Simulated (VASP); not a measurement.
# How number of MPI ranks and SCF solver change a VASP run on CaB6, part 2 of 3

Aim: find what the number of MPI ranks and SCF solver change for CaB6, and what they cost. The series runs use PBE. The start is a cell from a database of measured crystal structures.

VASP 6.6.1; PBE; plane waves and PAW (Ca_sv, B).

So far. Step 5 (Number of MPI ranks: 8 ranks): Against the first of the series the energy stays within 0.01 meV an atom and the pressure within 0.01 GPa, after 15 cycles in 3.4 s.

The database entry behind the starting cell differs from later determinations by our own check (0.1 to 0.3 % short, old inner coordinate), so it need not match the best structure at ambient conditions.

### 7. SCF solver: ALGO = Normal

This step: PBE; plane waves and PAW (Ca_sv, B) (VASP 6.6.1).

All solvers should reach one answer; they differ in cycles and robustness.

INCAR

```
SYSTEM = CaB6
PREC = Accurate
ENCUT = 420
EDIFF = 1E-06
NELM = 100
ISMEAR = -1
SIGMA = 0.05
LREAL = .FALSE.
ALGO = Normal
GGA = PE
NBANDS = 21
LORBIT = 11
LWAVE = .FALSE.
LCHARG = .FALSE.
KPAR = 8
ISIF = 2
```

POSCAR

```
CaB6
1.0
    4.1450000000      0.0000000000      0.0000000000
    0.0000000000      4.1450000000      0.0000000000
    0.0000000000      0.0000000000      4.1450000000
Ca B
1 6
Direct
    0.5000000000      0.5000000000      0.5000000000
    0.0000000000      0.0000000000      0.2930000000
    0.0000000000      0.0000000000      0.7070000000
    0.2930000000      0.0000000000      0.0000000000
    0.7070000000      0.0000000000      0.0000000000
    0.0000000000      0.2930000000      0.0000000000
    0.0000000000      0.7070000000      0.0000000000
```

KPOINTS

```
Automatic mesh
0
Gamma
7 7 7
0 0 0
```

Potentials, in the order of the species: Ca_sv and B (PBE family, release 64).

Run with:

```console
mpirun -np 8 vasp_std
```

The program printed:

```text
[banner, memory and clock lines left out]
running    8 mpi-ranks, on    1 nodes
 distrk:  each k-point on    1 cores,    8 groups
 distr:  one band on    1 cores,    1 groups

 POSCAR found type information on POSCAR CaB
 POSCAR found :  2 types and       7 ions
 [... a notice as in an earlier step ...]

 LDA part: xc-table for (Slater+PW92), standard interpolation
 POSCAR, INCAR and KPOINTS ok, starting setup
 FFT: planning ... GRIDC
 FFT: planning ... GRID_SOFT
 FFT: planning ... GRID
 WAVECAR not read
 entering main loop
       N       E                     dE             d eps       ncg     rms          rms(c)
[... 15 cycles as in an earlier step ...]
   1 F= -.44916147E+02 E0= -.44915805E+02  d E =-.684172E-03
```

Elapsed: 3.4 s, on 8 MPI ranks of AMD EPYC 9R45, shared host; peak memory 1.2 GiB; 21 s of CPU time.

Parts of OUTCAR (step 7):

```text
   NELECT =      28.0000    total number of electrons

 E-fermi :   4.6171

[... 20 parts as in an earlier step ...]

[... 2 further parts left out ...]
```

The series starts at -6.4165 eV an atom and 2.46 GPa, after 15 cycles in 3.4 s.

### 8. SCF solver: ALGO = Fast

INCAR, as its differences from that of step 7:

```diff
@@ -8,3 +8,3 @@
 LREAL = .FALSE.
-ALGO = Normal
+ALGO = Fast
 GGA = PE
```

POSCAR is that of step 7.

KPOINTS is that of step 7.

Run with:

```console
mpirun -np 8 vasp_std
```

The program printed:

```text
[... set-up lines as in an earlier step ...]
 entering main loop
       N       E                     dE             d eps       ncg     rms          rms(c)
[... 5 cycles as in an earlier step ...]
RMM:   6    -0.457465140080E+02    0.48678E+01   -0.60211E+00  1033   0.994E+00    0.535E+00
RMM:   7    -0.448887596406E+02    0.85775E+00   -0.51617E+00  1118   0.887E+00    0.157E+00
RMM:   8    -0.449062087876E+02   -0.17449E-01   -0.64179E-01  1115   0.429E+00    0.734E-01
RMM:   9    -0.449088058525E+02   -0.25971E-02   -0.25881E-01  1247   0.201E+00    0.191E-01
[...]
RMM:  18    -0.449161433224E+02   -0.46046E-05   -0.35281E-05  1181   0.209E-02    0.115E-03
RMM:  19    -0.449161451022E+02   -0.17797E-05   -0.17401E-05  1094   0.143E-02    0.316E-03
RMM:  20    -0.449161460746E+02   -0.97243E-06   -0.67802E-06  1020   0.102E-02
   1 F= -.44916146E+02 E0= -.44915803E+02  d E =-.685924E-03
```

It took 4.4 s on 8 MPI ranks; peak memory 1.2 GiB.

Parts of OUTCAR (step 8):

```text
  Total        1.0923348      1.0923348      1.0923348      0.0000000     -0.0000000      0.0000000
  in kB       24.5749569     24.5749569     24.5749569      0.0000000     -0.0000000      0.0000000
  external PRESSURE =      24.5749569 kB  Pullay stress =       0.0000000 kB

 POSITION                                       TOTAL-FORCE (eV/Angst)
 -----------------------------------------------------------------------------------
      2.07250      2.07250      2.07250         0.000000      0.000000      0.000000
      0.00000      0.00000      1.21448         0.000000      0.000000      1.399797
      0.00000      0.00000      2.93052        -0.000000     -0.000000     -1.399797
      1.21448      0.00000      0.00000         1.399797      0.000000     -0.000000
      2.93052      0.00000      0.00000        -1.399797     -0.000000      0.000000
      0.00000      1.21448      0.00000        -0.000000      1.399797     -0.000000
      0.00000      2.93052      0.00000         0.000000     -1.399797      0.000000
 -----------------------------------------------------------------------------------
    total drift:                                0.000000      0.000000      0.000000

  FREE ENERGIE OF THE ION-ELECTRON SYSTEM (eV)
  ---------------------------------------------------
  free  energy   TOTEN  =       -44.9161460746 eV

  energy  without entropy=      -44.9154601506  energy(sigma->0) =      -44.91580311

[... 2 parts as in an earlier step ...]

[... 1 further part left out ...]
[key lines of the parts left out:]
E-fermi :   4.6173
```

Against the first of the series the energy stays within 0.01 meV an atom; the pressure moves by -0.01 GPa, after 20 cycles in 4.4 s.

### 9. SCF solver: ALGO = VeryFast

INCAR, as its differences from that of step 8:

```diff
@@ -8,3 +8,3 @@
 LREAL = .FALSE.
-ALGO = Fast
+ALGO = VeryFast
 GGA = PE
```

POSCAR is that of step 8.

KPOINTS is that of step 8.

Run with:

```console
mpirun -np 8 vasp_std
```

The program printed:

```text
[... set-up lines as in an earlier step ...]
 entering main loop
       N       E                     dE             d eps       ncg     rms          rms(c)
RMM:   1     0.157795258821E+03    0.15780E+03   -0.92802E+03   420   0.893E+02
RMM:   2    -0.175161678660E+02   -0.17531E+03   -0.22766E+03   420   0.226E+02
RMM:   3    -0.305785314149E+02   -0.13062E+02   -0.42292E+02   420   0.979E+01
RMM:   4    -0.443910667253E+02   -0.13813E+02   -0.11189E+02   420   0.552E+01
[...]
RMM:  28    -0.449161497717E+02    0.83926E-05   -0.15847E-05  1357   0.266E-02    0.123E-02
RMM:  29    -0.449161469916E+02    0.27801E-05   -0.10694E-05  1262   0.181E-02    0.243E-03
RMM:  30    -0.449161473945E+02   -0.40288E-06   -0.55149E-06  1169   0.121E-02
   1 F= -.44916147E+02 E0= -.44915806E+02  d E =-.683517E-03
```

The job ended after 5.8 s (8 MPI ranks; peak memory 1.2 GiB; 40 s of CPU time).

From OUTCAR (step 9):

```text
  Total        1.0953305      1.0953305      1.0953305      0.0000000      0.0000000     -0.0000000
  in kB       24.6423513     24.6423513     24.6423513      0.0000000      0.0000000     -0.0000000
  external PRESSURE =      24.6423513 kB  Pullay stress =       0.0000000 kB

 POSITION                                       TOTAL-FORCE (eV/Angst)
 -----------------------------------------------------------------------------------
      2.07250      2.07250      2.07250         0.000000     -0.000000      0.000000
      0.00000      0.00000      1.21448         0.000000     -0.000000      1.399358
      0.00000      0.00000      2.93052        -0.000000     -0.000000     -1.399358
      1.21448      0.00000      0.00000         1.399358     -0.000000     -0.000000
      2.93052      0.00000      0.00000        -1.399358     -0.000000      0.000000
      0.00000      1.21448      0.00000        -0.000000      1.399358     -0.000000
      0.00000      2.93052      0.00000         0.000000     -1.399358      0.000000
 -----------------------------------------------------------------------------------
    total drift:                                0.000000      0.000000      0.000000

  FREE ENERGIE OF THE ION-ELECTRON SYSTEM (eV)
  ---------------------------------------------------
  free  energy   TOTEN  =       -44.9161473945 eV

  energy  without entropy=      -44.9154638776  energy(sigma->0) =      -44.91580564

[... 2 parts as in an earlier step ...]

[... 1 further part left out ...]
[key lines of the parts left out:]
E-fermi :   4.6171
```

Against the first of the series the energy stays within 0.01 meV an atom and the pressure within 0.01 GPa, after 30 cycles in 5.8 s.

### 10. SCF solver: ALGO = All

INCAR, as its differences from that of step 9:

```diff
@@ -8,3 +8,3 @@
 LREAL = .FALSE.
-ALGO = VeryFast
+ALGO = All
 GGA = PE
```

POSCAR is that of step 9.

KPOINTS is that of step 9.

Run with:

```console
mpirun -np 8 vasp_std
```

The program printed:

```text
[... set-up lines as in an earlier step ...]
 entering main loop
       N       E                     dE             d eps       ncg     rms           ort
DAV:   1     0.127617055706E+03    0.12762E+03   -0.12645E+04   420   0.110E+03
DAV:   2    -0.431598896368E+02   -0.17078E+03   -0.16511E+03   420   0.272E+02
DAV:   3    -0.504784884948E+02   -0.73186E+01   -0.72979E+01   420   0.506E+01
DAV:   4    -0.506097691721E+02   -0.13128E+00   -0.13104E+00   420   0.559E+00
DAV:   5    -0.506143387949E+02   -0.45696E-02   -0.45692E-02   420   0.789E-01
SDA:   6    -0.388277417518E+02    0.11787E+02   -0.45692E-02   420   0.214E+02   0.000E+00
 gam= 0.000 g(H,U,f)=  0.172E+02 0.421E+01 0.361E-11 ort(H,U,f) = 0.000E+00 0.000E+00 0.000E+00
 gam= 0.000 trial= 0.400  step=  0.5002 mean=  0.4000
CGA:   7    -0.441255069288E+02   -0.52978E+01   -0.53491E+01   420   0.222E+01  -0.687E+00
 gam= 0.104 g(H,U,f)=  0.189E+01 0.336E+00 0.153E-06 ort(H,U,f) =-0.202E+01 0.134E+01 0.517E-06
 gam= 0.104 trial= 0.410  step=  0.4104 mean=  0.4100
[...]
gam= 0.588 trial= 0.666  step=  0.9505 mean=  0.6663
CGA:  21    -0.449161394262E+02   -0.45294E-05   -0.44861E-05   420   0.580E-05   0.312E-06
 gam= 0.569 g(H,U,f)=  0.560E-05 0.201E-06 0.500E-08 ort(H,U,f) = 0.139E-06 0.167E-06 0.545E-08
 gam= 0.569 trial= 0.695  step=  0.8727 mean=  0.6947
CGA:  22    -0.449161420949E+02   -0.26687E-05   -0.26104E-05   420   0.316E-05   0.660E-06
 gam= 0.544 g(H,U,f)=  0.303E-05 0.127E-06 0.101E-08 ort(H,U,f) = 0.705E-06-0.490E-07 0.365E-08
 gam= 0.544 trial= 0.713  step=  1.0838 mean=  0.7125
CGA:  23    -0.449161439427E+02   -0.18479E-05   -0.19064E-05   420   0.207E-05  -0.316E-06
 gam= 0.655 g(H,U,f)=  0.199E-05 0.837E-07 0.105E-08 ort(H,U,f) =-0.248E-06-0.650E-07-0.306E-08
 gam= 0.655 trial= 0.750  step=  1.2312 mean=  0.7496
CGA:  24    -0.449161450383E+02   -0.10956E-05   -0.11468E-05   420   0.168E-05  -0.210E-06
 gam= 0.810 g(H,U,f)=  0.158E-05 0.912E-07 0.457E-08 ort(H,U,f) =-0.158E-06-0.508E-07-0.201E-08
 gam= 0.810 trial= 0.798  step=  0.9165 mean=  0.7978
CGA:  25    -0.449161457385E+02   -0.70017E-06   -0.69004E-06   420   0.100E-05   0.176E-06
 gam= 0.597 g(H,U,f)=  0.938E-06 0.602E-07 0.210E-08 ort(H,U,f) = 0.168E-06 0.552E-08 0.199E-08
 gam= 0.597 trial= 0.810  step=  0.9994 mean=  0.8097
 final diagonalization occupied
   1 F= -.44916146E+02 E0= -.44915803E+02  d E =-.685443E-03
```

Elapsed: 5 s, on 8 MPI ranks; peak memory 1.2 GiB.

From OUTCAR (step 10):

```text
  Total        1.0919190      1.0919190      1.0919190      0.0000000      0.0000000      0.0000000
  in kB       24.5656011     24.5656011     24.5656011      0.0000000      0.0000000      0.0000000
  external PRESSURE =      24.5656011 kB  Pullay stress =       0.0000000 kB

 POSITION                                       TOTAL-FORCE (eV/Angst)
 -----------------------------------------------------------------------------------
      2.07250      2.07250      2.07250         0.000000     -0.000000     -0.000000
      0.00000      0.00000      1.21448         0.000000     -0.000000      1.399946
      0.00000      0.00000      2.93052        -0.000000     -0.000000     -1.399946
      1.21448      0.00000      0.00000         1.399946     -0.000000     -0.000000
      2.93052      0.00000      0.00000        -1.399946     -0.000000     -0.000000
      0.00000      1.21448      0.00000        -0.000000      1.399946     -0.000000
      0.00000      2.93052      0.00000         0.000000     -1.399946     -0.000000
 -----------------------------------------------------------------------------------
    total drift:                                0.000000      0.000000      0.000000

  FREE ENERGIE OF THE ION-ELECTRON SYSTEM (eV)
  ---------------------------------------------------
  free  energy   TOTEN  =       -44.9161457385 eV

  energy  without entropy=      -44.9154602958  energy(sigma->0) =      -44.91580302

[... 2 parts as in an earlier step ...]

[... 1 further part left out ...]
[key lines of the parts left out:]
E-fermi :   4.6172
```

Against the first of the series the energy stays within 0.01 meV an atom; the pressure moves by -0.01 GPa, after 25 cycles in 5 s.

### 11. SCF solver: ALGO = Damped

INCAR, as its differences from that of step 10:

```diff
@@ -8,3 +8,3 @@
 LREAL = .FALSE.
-ALGO = All
+ALGO = Damped
 GGA = PE
```

POSCAR is that of step 10.

KPOINTS is that of step 10.

Run with:

```console
mpirun -np 8 vasp_std
```

The program printed:

```text
[... set-up lines as in an earlier step ...]
 entering main loop
       N       E                     dE             d eps       ncg     rms           ort
DAV:   1     0.210005990564E+03    0.21001E+03   -0.11635E+04   420   0.110E+03
DAV:   2    -0.384883232497E+01   -0.21385E+03   -0.20500E+03   420   0.326E+02
DAV:   3    -0.438405070442E+02   -0.39992E+02   -0.38544E+02   420   0.125E+02
DAV:   4    -0.493840903830E+02   -0.55436E+01   -0.54829E+01   420   0.492E+01
[...]
DMP:  98    -0.449157526377E+02   -0.67033E-05   -0.66175E-05   420   0.102E-04   0.166E-04
DMP:  99    -0.449157592545E+02   -0.66167E-05   -0.65353E-05   420   0.101E-04   0.164E-04
DMP: 100    -0.449157657899E+02   -0.65355E-05   -0.64533E-05   420   0.995E-05   0.162E-04
 final diagonalization occupied
 -----------------------------------------------------------------------------
|                                                                             |
|           W    W    AA    RRRRR   N    N  II  N    N   GGGG   !!!           |
|           W    W   A  A   R    R  NN   N  II  NN   N  G    G  !!!           |
|           W    W  A    A  R    R  N N  N  II  N N  N  G       !!!           |
|           W WW W  AAAAAA  RRRRR   N  N N  II  N  N N  G  GGG   !            |
|           WW  WW  A    A  R   R   N   NN  II  N   NN  G    G                |
|           W    W  A    A  R    R  N    N  II  N    N   GGGG   !!!           |
|                                                                             |
|     The electronic self-consistency was not achieved in the given           |
|     number of steps (NELM). The forces and other quantities evaluated       |
|     might not be reliable so examine the results carefully. If you find     |
|     spurious results, we suggest increasing NELM, if you were close to      |
|     convergence or switching to a different ALGO or adjusting the           |
|     density mixing parameters otherwise.                                    |
|                                                                             |
 -----------------------------------------------------------------------------

   1 F= -.44915766E+02 E0= -.44915419E+02  d E =-.694503E-03
```

Run time: 11 s. Hardware: 8 MPI ranks; peak memory 1.2 GiB.

OUTCAR, selected parts (step 11):

```text
 k-point     1 :       0.0000    0.0000    0.0000
  band No.  band energies     occupation
    ...
     10      -0.4088      2.00000
     11      -0.4088      2.00000
     12       4.1238      1.99990
     13       4.1238      1.99990
     14       4.1239      1.99990
     15       7.7156      0.00000
     16       7.7163      0.00000
     17       7.7246      0.00000
     18       8.0390      0.00000
     19       8.0401      0.00000
    ...

  Total        1.0821920      1.0821920      1.0821920      0.0000000      0.0000000     -0.0000000
  in kB       24.3467664     24.3467664     24.3467664      0.0000000      0.0000000     -0.0000000
  external PRESSURE =      24.3467664 kB  Pullay stress =       0.0000000 kB

 POSITION                                       TOTAL-FORCE (eV/Angst)
 -----------------------------------------------------------------------------------
      2.07250      2.07250      2.07250         0.000000     -0.000000      0.000000
      0.00000      0.00000      1.21448         0.000000     -0.000000      1.398033
      0.00000      0.00000      2.93052         0.000000     -0.000000     -1.398033
      1.21448      0.00000      0.00000         1.398033     -0.000000      0.000000
      2.93052      0.00000      0.00000        -1.398033     -0.000000      0.000000
      0.00000      1.21448      0.00000         0.000000      1.398033      0.000000
      0.00000      2.93052      0.00000         0.000000     -1.398033      0.000000
 -----------------------------------------------------------------------------------
    total drift:                                0.000000      0.000000      0.000000

  FREE ENERGIE OF THE ION-ELECTRON SYSTEM (eV)
  ---------------------------------------------------
  free  energy   TOTEN  =       -44.9157657899 eV

  energy  without entropy=      -44.9150712868  energy(sigma->0) =      -44.91541854

[... 8 parts as in an earlier step ...]

[... 11 further parts left out ...]
[key lines of the parts left out:]
E-fermi :   4.6181
```

EDIFF was not reached within NELM cycles, so the run counts as unconverged.

### 12. SCF solver: AMIX = 0.1, BMIX = 0.01

INCAR, as its differences from that of step 11:

```diff
@@ -8,3 +8,3 @@
 LREAL = .FALSE.
-ALGO = Damped
+ALGO = Normal
 GGA = PE
@@ -16 +16,3 @@
 ISIF = 2
+AMIX = 0.1
+BMIX = 0.01
```

POSCAR is that of step 11.

KPOINTS is that of step 11.

Run with:

```console
mpirun -np 8 vasp_std
```

The program printed:

```text
[... set-up lines as in an earlier step ...]
 entering main loop
       N       E                     dE             d eps       ncg     rms          rms(c)
[... 5 cycles as in an earlier step ...]
DAV:   6    -0.484571209217E+02    0.21572E+01   -0.80376E-01  1118   0.498E+00    0.880E+00
DAV:   7    -0.448858724971E+02    0.35712E+01   -0.15252E+01  1153   0.192E+01    0.320E+00
DAV:   8    -0.449776297057E+02   -0.91757E-01   -0.20010E+00  1137   0.730E+00    0.305E+00
DAV:   9    -0.451502606689E+02   -0.17263E+00   -0.11708E+00  1139   0.639E+00    0.206E+00
[...]
DAV:  16    -0.449161510803E+02    0.35439E-05   -0.15049E-05  1117   0.298E-02    0.198E-02
DAV:  17    -0.449161467963E+02    0.42840E-05   -0.34705E-05  1024   0.302E-02    0.126E-03
DAV:  18    -0.449161474690E+02   -0.67275E-06   -0.32090E-06  1005   0.926E-03
   1 F= -.44916147E+02 E0= -.44915805E+02  d E =-.684666E-03
```

It took 3.8 s on 8 MPI ranks; peak memory 1.2 GiB.

OUTCAR, selected parts (step 12):

```text
  Total        1.0945814      1.0945814      1.0945814      0.0000000      0.0000000     -0.0000000
  in kB       24.6254991     24.6254991     24.6254991      0.0000000      0.0000000     -0.0000000
  external PRESSURE =      24.6254991 kB  Pullay stress =       0.0000000 kB

 POSITION                                       TOTAL-FORCE (eV/Angst)
 -----------------------------------------------------------------------------------
      2.07250      2.07250      2.07250         0.000000      0.000000     -0.000000
      0.00000      0.00000      1.21448         0.000000      0.000000      1.398897
      0.00000      0.00000      2.93052        -0.000000     -0.000000     -1.398897
      1.21448      0.00000      0.00000         1.398897      0.000000     -0.000000
      2.93052      0.00000      0.00000        -1.398897     -0.000000     -0.000000
      0.00000      1.21448      0.00000         0.000000      1.398897     -0.000000
      0.00000      2.93052      0.00000        -0.000000     -1.398897     -0.000000
 -----------------------------------------------------------------------------------
    total drift:                               -0.000000      0.000000      0.000000

  FREE ENERGIE OF THE ION-ELECTRON SYSTEM (eV)
  ---------------------------------------------------
  free  energy   TOTEN  =       -44.9161474690 eV

  energy  without entropy=      -44.9154628032  energy(sigma->0) =      -44.91580514

[... 2 parts as in an earlier step ...]

[... 1 further part left out ...]
[key lines of the parts left out:]
E-fermi :   4.6172
```

Against the first of the series the energy stays within 0.01 meV an atom and the pressure within 0.01 GPa, after 18 cycles in 3.8 s.

(Part 2 of 3 ends here.)

[Lines on the potential files, build, host, timing and source positions are cut from VASP's logs without a mark.]

[Logs are printed without paths, hosts, clocks, repeated set-up lines and the standing remarks that a program may print on its own settings, such as how far it seeks lower states.]

[Hosts, paths, dates, database ids (printed as entryN), source tags and the programs' standing remarks are cut or masked in the printed files.]

[A measured line is paired with the nearest computed mode of its activity, which favours agreement.]

[In band tables of VASP the shares of atoms and orbitals are scaled to a sum of 1 inside the atoms' spheres.]
